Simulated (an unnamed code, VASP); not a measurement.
# AgBr: VASP beside the unnamed code, part 2 of 2

Wanted: the spread between two codes on one cell, functional and k mesh.

VASP 6.6.1 and the unnamed code.

So far: The starting structure; VASP: band structure, B3LYP with an exact-exchange share of 0.2.

The database entry behind the starting cell differs from later determinations by our own check (about 0.6 % short of the room-temperature cell), so it need not match the best structure at ambient conditions.

## Step 3: unnamed code: band structure, B3LYP with an exact-exchange share of 0.2

Level of this step: the unnamed code beside VASP: Kohn-Sham DFT, plane waves, B3LYP (unnamed code).

The unnamed code runs on its default PAW (the set named soft_2) files.

The same cell, functional (in two slightly different forms), mesh and smearing now go to the unnamed code, which takes its cutoff from its data sets.

Input file input.yaml:

```yaml
crystal:
  lattice:
    - [0.0, 2.87015, 2.87015]
    - [2.87015, 0.0, 2.87015]
    - [2.87015, 2.87015, 0.0]
  atoms:
    - { symbol: Ag, position: [0.0, 0.0, 0.0] }
    - { symbol: Br, position: [0.5, 0.5, 0.5] }
hamiltonian:
  xc: b3lyp
  pseudopotentials: { kind: paw }
kpoints:
  mp_grid: { grid: [4, 4, 4] }
  band_path:
    path:
      - [0.0, 0.0, 0.0]
      - [0.5, 0.0, 0.5]
      - [0.5, 0.2, 0.7]
      - [0.4, 0.35, 0.75]
      - [0.15, 0.15, 0.3]
      - [0.2, 0.2, 0.2]
      - [0.5, 0.5, 0.5]
      - [0.55, 0.4, 0.55]
      - [0.6, 0.25, 0.65]
      - [0.5, 0.25, 0.75]
      - [0.5, 0.5, 0.5]
      - [0.375, 0.375, 0.75]
      - [0.5, 0.0, 0.5]
    npoints: 1
scf:
  occupations: { method: gaussian, width: 0.02 }
  n_extra_bands: 7
output:
  forces: true
  stress: true
  eigenvalues: true
```

Started as:

```sh
> dft run input.yaml --threads 4 --pin off --max-ram 9216MiB --backend cpu --events-out ev --progress --plain --runs-dir out
```

Numbers of over 12 decimals in the logs are rounded to 6 here.

Output:

```text
Warning: output.stress: scf.convergence.dr2_threshold = 1e-7 eV (the SCF's general default) is looser than the 2e-10 eV advised for a printed stress (1e-10 eV for each atom of the cell: 2). What an SCF threshold leaves in a stress goes as its square root, and in the free energy as the threshold itself, and one threshold admits the most on a small cell: [figures from the program's tests cut] Set scf.convergence.dr2_threshold to 2e-10 eV or tighter. The threshold is an SCF's pass mark: one that does not reach it within its budget of iterations ends unconverged, or closes short of it on a stop that the run arms, and scf.convergence.dr2_threshold's page says what that costs each kind of run
Warning: output.stress: scf.exx.energy_threshold = 1e-6 eV is looser than the 2e-8 eV advised for a stress under a hybrid functional (1e-8 eV for each atom of the cell: 2). Every SCF of the exchange loop can meet its threshold on dr2 while the loop round them stops early: no threshold on dr2 bounds what that leaves in the stress. Set scf.exx.energy_threshold to 2e-8 eV or tighter. The threshold is the loop's pass mark: a loop that does not reach it within its budget of cycles ends unconverged, and scf.exx.energy_threshold's page has the law
scf.n_extra_bands = 7 over 13 filled bands (N_el = 26.0): the run solves 20 bands
Engine: dft, x86_64-unknown-linux-gnu
Pseudopotentials: kind: paw
Pseudopotential: Ag, paw, valence charge 19, recommended cutoff 420 eV (normal), Ag.paw
Pseudopotential: Br, paw, valence charge 7, recommended cutoff 420 eV (normal), Br.paw
Functional definition: B3LYP
  parameter a0 = 0.2
  parameter ax = 0.72
  parameter ac = 0.81
  exchange = (1 - a0 - ax)*slater_x + ax*b88_x + a0*exact_x
  correlation = (1 - ac)*vwn_rpa_c + ac*lyp_c
Crystal: 2 atoms, lattice volume = 47.287 Å³
Basis set: ecut = 420 eV, 941 PW (Γ), exchange–correlation on 60×60×60 points (8 copies of the dense FFT grid, shifted against one another)
Bands: 20, of which v1, the nominal top of the filled ones, is band 13 counted from 1 (12 counted from 0)
Symmetry: 48 space group operations
Space group: Fm-3m (ITA 225), of the structure as read, at distance tolerance 3.6e-5 Å
k-points: 8 of 64
Non-local potential: Ag, projectors of the file, l = 0: 3, l = 1: 2, l = 2: 2, l = 3: 1
Non-local potential: Br, projectors of the file, l = 0: 2, l = 1: 2, l = 2: 2
PAW form: soft (Blöchl's): semilocal exchange-correlation on the pseudo side does not see the compensation charge
PAW frozen core: Ag, regenerated for the run's functional, and the local potential with it (the file was generated under x = pbe(κ = 0.804, μ = 0.219515), c = pbe(β = 0.066725))
PAW frozen core: Br, regenerated for the run's functional, and the local potential with it (the file was generated under x = pbe(κ = 0.804, μ = 0.219515), c = pbe(β = 0.066725))
PAW one-centre angular grid: Ag, 590 points (default); XC on 64 Gauss nodes
PAW one-centre angular grid: Br, 110 points (default); XC on 64 Gauss nodes
Initial density: superposition of atomic densities (neutral atoms: chi_scale 0, normalization atom), corrected by the library's trained network
Initial wavefunctions: pseudopotential atomic-orbital guess
Functional: x = 0.1 slater + 0.9 b88, c = 0.19 vwn_rpa + 0.81 lyp, warm-up for x = 0.08 slater + 0.72 b88 + 0.2 exact, c = 0.19 vwn_rpa + 0.81 lyp
SCF iter   1: F=—  HF=-10394.100223 eV  |F-HF|=—  |Δ(HF+E_count)|=         —  Δρ=5.11e-3  dr2=1.47e-2  ethr=1.77e-3  ⟨swp⟩=9.6  Hψ=751  notcnv=0
preconditioner: auto → none  [insulator: Δε(μ)=0.732 eV  Ē_g=13.434 eV  σ=0.020 eV  W_gap=1.00  n_scr=14 (ndim 8)  ℏωp=22.9 eV  f_vac=0.022  D(μ)=0.00/eV (n_scr^D=0)]
iter 2 solved again at ethr=4.62e-6 eV; its pass at ethr=5.67e-5 eV (dr2=1.20e-3 eV) is discarded
SCF iter   2: F=—  HF=-10394.096124 eV  |F-HF|=—  |Δ(HF+E_count)|=   4.10e-3  Δρ=1.60e-3  dr2=1.18e-3  ethr=4.62e-6  ⟨swp⟩=2.2  Hψ=704  notcnv=0
SCF iter   3: F=—  HF=-10394.095920 eV  |F-HF|=—  |Δ(HF+E_count)|=   2.03e-4  Δρ=9.32e-4  dr2=2.13e-4  ethr=4.55e-6  ⟨swp⟩=3.0  Hψ=343  notcnv=0
SCF iter   4: F=-10394.095907 eV  HF=-10394.095909 eV  |F-HF|=2.40e-6  |Δ(HF+E_count)|=   1.09e-5  Δρ=3.88e-4  dr2=4.04e-5  ethr=8.20e-7  ⟨swp⟩=3.0  Hψ=299  notcnv=0
SCF 1 stopped early in 4 iterations: F = -10394.095907 eV  dr2 = 4.04e-5
  greatest PAW one-centre occupation: 1.001 electrons in one spin orbital (limit 2), on the Ag atom at site 0 (counted from 0), in its partial waves of l = 0
Initial density: handed on by an earlier stage of this run
Initial wavefunctions: those handed on with the density
Functional: x = 0.08 slater + 0.72 b88 + 0.2 exact, c = 0.19 vwn_rpa + 0.81 lyp
Frozen-core exchange: fock
SCF iter   1: F=—  HF=-10398.738350 eV  |F-HF|=—  |Δ(HF+E_count)|=         —  Δρ=7.03e-3  dr2=2.36e-2  ethr=1.55e-6  ⟨swp⟩=6.0  Hψ=703  notcnv=0
preconditioner: auto → none  [insulator: Δε(μ)=2.346 eV  Ē_g=15.686 eV  σ=0.020 eV  W_gap=1.00  n_scr=14 (ndim 8)  ℏωp=22.9 eV  f_vac=0.028  D(μ)=0.00/eV (n_scr^D=0)]
SCF iter   2: F=—  HF=-10398.731885 eV  |F-HF|=—  |Δ(HF+E_count)|=   6.47e-3  Δρ=2.89e-3  dr2=3.07e-3  ethr=1.55e-6  ⟨swp⟩=4.2  Hψ=505  notcnv=0
SCF iter   3: F=—  HF=-10398.737726 eV  |F-HF|=—  |Δ(HF+E_count)|=   5.84e-3  Δρ=1.65e-3  dr2=1.03e-3  ethr=1.55e-6  ⟨swp⟩=4.0  Hψ=446  notcnv=0
SCF iter   4: F=—  HF=-10398.737459 eV  |F-HF|=—  |Δ(HF+E_count)|=   2.67e-4  Δρ=6.06e-4  dr2=1.16e-4  ethr=1.55e-6  ⟨swp⟩=3.0  Hψ=309  notcnv=0
SCF iter   5: F=—  HF=-10398.737614 eV  |F-HF|=—  |Δ(HF+E_count)|=   1.55e-4  Δρ=2.78e-4  dr2=3.24e-5  ethr=3.62e-7  ⟨swp⟩=3.0  Hψ=293  notcnv=0
SCF iter   6: F=-10398.737606 eV  HF=-10398.737605 eV  |F-HF|=6.02e-7  |Δ(HF+E_count)|=   8.83e-6  Δρ=2.41e-5  dr2=2.26e-6  ethr=1.17e-7  ⟨swp⟩=3.0  Hψ=319  notcnv=0
SCF 2 stopped early in 6 iterations: F = -10398.737606 eV  dr2 = 2.26e-6
hybrid outer 1: dexx = +7.743e-3 eV, tail = 1.10e-5 eV
Frozen-core exchange: fock
SCF iter   1: F=—  HF=-10398.737812 eV  |F-HF|=—  |Δ(HF+E_count)|=         —  Δρ=4.07e-5  dr2=2.30e-7  ethr=2.12e-7  ⟨swp⟩=4.5  Hψ=460  notcnv=0
preconditioner: auto → none  [insulator: Δε(μ)=2.340 eV  Ē_g=15.607 eV  σ=0.020 eV  W_gap=1.00  n_scr=14 (ndim 8)  ℏωp=22.9 eV  f_vac=0.031  D(μ)=0.00/eV (n_scr^D=0)]
SCF iter   2: F=—  HF=-10398.737812 eV  |F-HF|=—  |Δ(HF+E_count)|=   4.96e-8  Δρ=1.21e-5  dr2=3.09e-8  ethr=8.42e-10  ⟨swp⟩=3.1  Hψ=328  notcnv=0
SCF iter   3: F=-10398.737812 eV  HF=-10398.737812 eV  |F-HF|=1.64e-9  |Δ(HF+E_count)|=   1.30e-9  Δρ=2.58e-6  dr2=1.17e-8  ethr=7.62e-11  ⟨swp⟩=3.0  Hψ=300  notcnv=0
SCF 3 converged in 3 iterations: F = -10398.737812 eV  dr2 = 1.17e-8
  Residual-converged pass: ⟨swp⟩=3.0  Hψ=316  notcnv=0  max |occ|·‖R‖ = 2.3e-6 eV (tolerance 2.4e-6 eV)  dr2=1.18e-8  dr2_onsite=1.99e-10  max |Δocc| = 0.0e0
hybrid outer 2: dexx = +1.607e-7 eV, tail = 2.94e-8 eV, Δε = 1.08e-3 eV (about 5.39e-5 eV left of the loop's levels)
NSCF: frozen V_eff on 13 k-points
hybrid SCF converged: 2 outer / 9 inner (+4 warm-up), last move |dexx| = 1.61e-7 eV, tail = 2.94e-8 eV
Stability not checked: this state was not tested for a lower state beside it, because the functional holds exact exchange (a hybrid, or Hartree-Fock), whose exchange loop this test does not read (fock_operator; see scf.lower_state_search)
Free energy (F): -10398.737812 eV
Frozen-core exchange: fock
Harris-Foulkes:  -10398.737812 eV  (|F-HF|=1.64e-9)
Internal energy: -10398.737812 eV  (E = F + TS)
E sigma→0 (E₀):  -10398.737812 eV
Fermi energy:    8.502826 eV
--- Per-component energies (eV) ---
  E_band       = -412.383214
  E_kinetic    = 664.441717
  E_local      = -3332.562993  (includes V_loc(G=0)·N_el)
  E_nonlocal   = 155.080284
  E_hartree    = 1461.699626
  E_xc         = -365.766663
  E_vxc        = -273.128087  (∫ρ·V_xc dr)
  E_exx        = -83.491189  (= α·E_x^exact, valence–valence)
  E_paw        = -6176.277093  (= ΣΔE_a)
  E_vpaw       = -382.634194  (= ΣTr[D̂ρ^β])
  E_aug_tail   = 0.000289  (compensation charges beyond the density's cutoff)
  E_ewald      = -2721.318514
  E_core_change = -0.543276  (= ΣΔE_core)
  E_smearing   = -0.000000  (= −TS)
  E_closure    = -0.000000  (closes the sum)
  Σ components = -10398.737812   (vs F -10398.737812, Δ=0.00e0)
--- Forces (eV/Å), atoms counted from 1 ---
  atom   1  Ag     0.00000000    -0.00000000     0.00000000
  atom   2  Br     0.00000000    -0.00000000     0.00000000
  max |Σ_I F_I| component: 2.93e-30 eV/Å
--- Stress (GPa, compression-positive) ---
        5.315557      -0.000000      -0.000000
       -0.000000       5.315557      -0.000000
       -0.000000       0.000000       5.315557
  P = ⅓ Tr σ = 5.3156 GPa (53.156 kbar)
--- Band table (eV; the first three rows and the last of 8) ---
  k-point 0: bands = [... 9 lower, 4.0229, 5.5161, 5.5161, 5.5161, 9.6729, 19.1722, 19.1722, 19.1722, ... 3 higher]
  k-point 1: bands = [... 9 lower, 4.1668, 4.7322, 6.5634, 6.5634, 11.9163, 16.3666, 17.4360, 17.4360, ... 3 higher]
  k-point 2: bands = [... 9 lower, 4.3198, 4.7971, 7.3324, 7.3324, 12.8150, 15.8797, 15.9145, 15.9145, ... 3 higher]
  k-point 7: bands = [... 9 lower, 4.4281, 4.7112, 4.7112, 5.6996, 12.8099, 16.3489, 16.9019, 16.9019, ... 3 higher]
```

It took 26 s on 4 threads of Intel Xeon Platinum 8259CL at 2.50GHz (Skylake/Cascade Lake), shared host; peak memory 0.75 GiB.

## Step 4: Comparison

Known differences besides the potentials themselves: exact exchange at q = 0 is treated differently, which shows on coarse meshes; VASP keeps PBE cores, the unnamed code makes them for the functional; the data sets hold 26 valence electrons in the unnamed code (default PAW (the set named soft_2) files) and 18 in VASP; the cutoff is 420 eV in the unnamed code and 400 eV in VASP; VASP's log shows a relativistic correction to its local exchange, the unnamed code's none; VASP takes a coarser grid for exact exchange (PRECFOCK = Fast). Total energies have different zeros and are not compared.

Compared:

```tsv
quantity	unnamed code	VASP	difference
gap over the path points (eV)	2.341	2.364	-0.023
```

Levels at points of the path, from each program's valence-band top (eV; 4 filled, then empty):

```tsv
k (reciprocal lattice)	unnamed code	VASP
0.000 0.000 0.000	-3.31 -1.82 -1.82 -1.82 2.34 11.84 11.84	-3.29 -1.83 -1.83 -1.83 2.36 11.82 11.82
0.500 0.000 0.500	-2.91 -2.81 -2.77 -2.77 3.27 8.88 11.08	-2.89 -2.79 -2.78 -2.78 3.29 8.88 11.09
0.500 0.200 0.700	-2.90 -2.68 -2.60 -1.68 5.14 9.27 9.47	-2.88 -2.67 -2.59 -1.67 5.15 9.26 9.46
0.400 0.350 0.750	-2.96 -2.63 -2.34 -1.33 4.74 8.70 10.15	-2.93 -2.61 -2.33 -1.33 4.75 8.70 10.14
0.150 0.150 0.300	-3.14 -2.30 -1.82 -0.49 4.72 9.23 9.62	-3.12 -2.29 -1.82 -0.49 4.73 9.23 9.61
0.200 0.200 0.200	-3.21 -2.55 -1.04 -1.04 4.03 9.53 10.67	-3.19 -2.54 -1.04 -1.04 4.04 9.53 10.66
0.500 0.500 0.500	-3.01 -2.54 0.00 0.00 5.48 8.55 8.58	-2.99 -2.52 0.00 0.00 5.48 8.57 8.57
0.550 0.400 0.550	-3.01 -2.56 -0.78 -0.29 6.23 6.99 9.17	-2.98 -2.54 -0.77 -0.29 6.23 7.00 9.15
0.600 0.250 0.650	-2.96 -2.63 -2.34 -1.33 4.74 8.70 10.15	-2.93 -2.61 -2.33 -1.33 4.75 8.70 10.14
0.500 0.250 0.750	-2.90 -2.62 -2.62 -1.63 5.48 9.02 9.57	-2.89 -2.61 -2.61 -1.62 5.49 9.00 9.56
```

Among the levels compared at these points, filled levels agree within 22 meV and empty ones within 25 meV.

## Step 5: Results

```json
{
 "difference in gap over the path points (band structure, B3LYP with an exact-exchange share of 0.2)": "-0.023 eV"
}
```

The difference in gap over the path points is -0.023 eV (band structure, B3LYP with an exact-exchange share of 0.2), within the 0.08 eV picked in this series as the mark of a large difference. How closely two codes agree says nothing of how well the functional describes the real material.

[Lines on the potential files, build, host, timing and source positions are cut from VASP's logs without a mark.]

[Logs are printed without paths, hosts, clocks, repeated set-up lines and the standing remarks that a program may print on its own settings, such as how far it seeks lower states.]

[Hosts, paths, dates, database ids (printed as entryN), source tags and the programs' standing remarks are cut or masked in the printed files.]
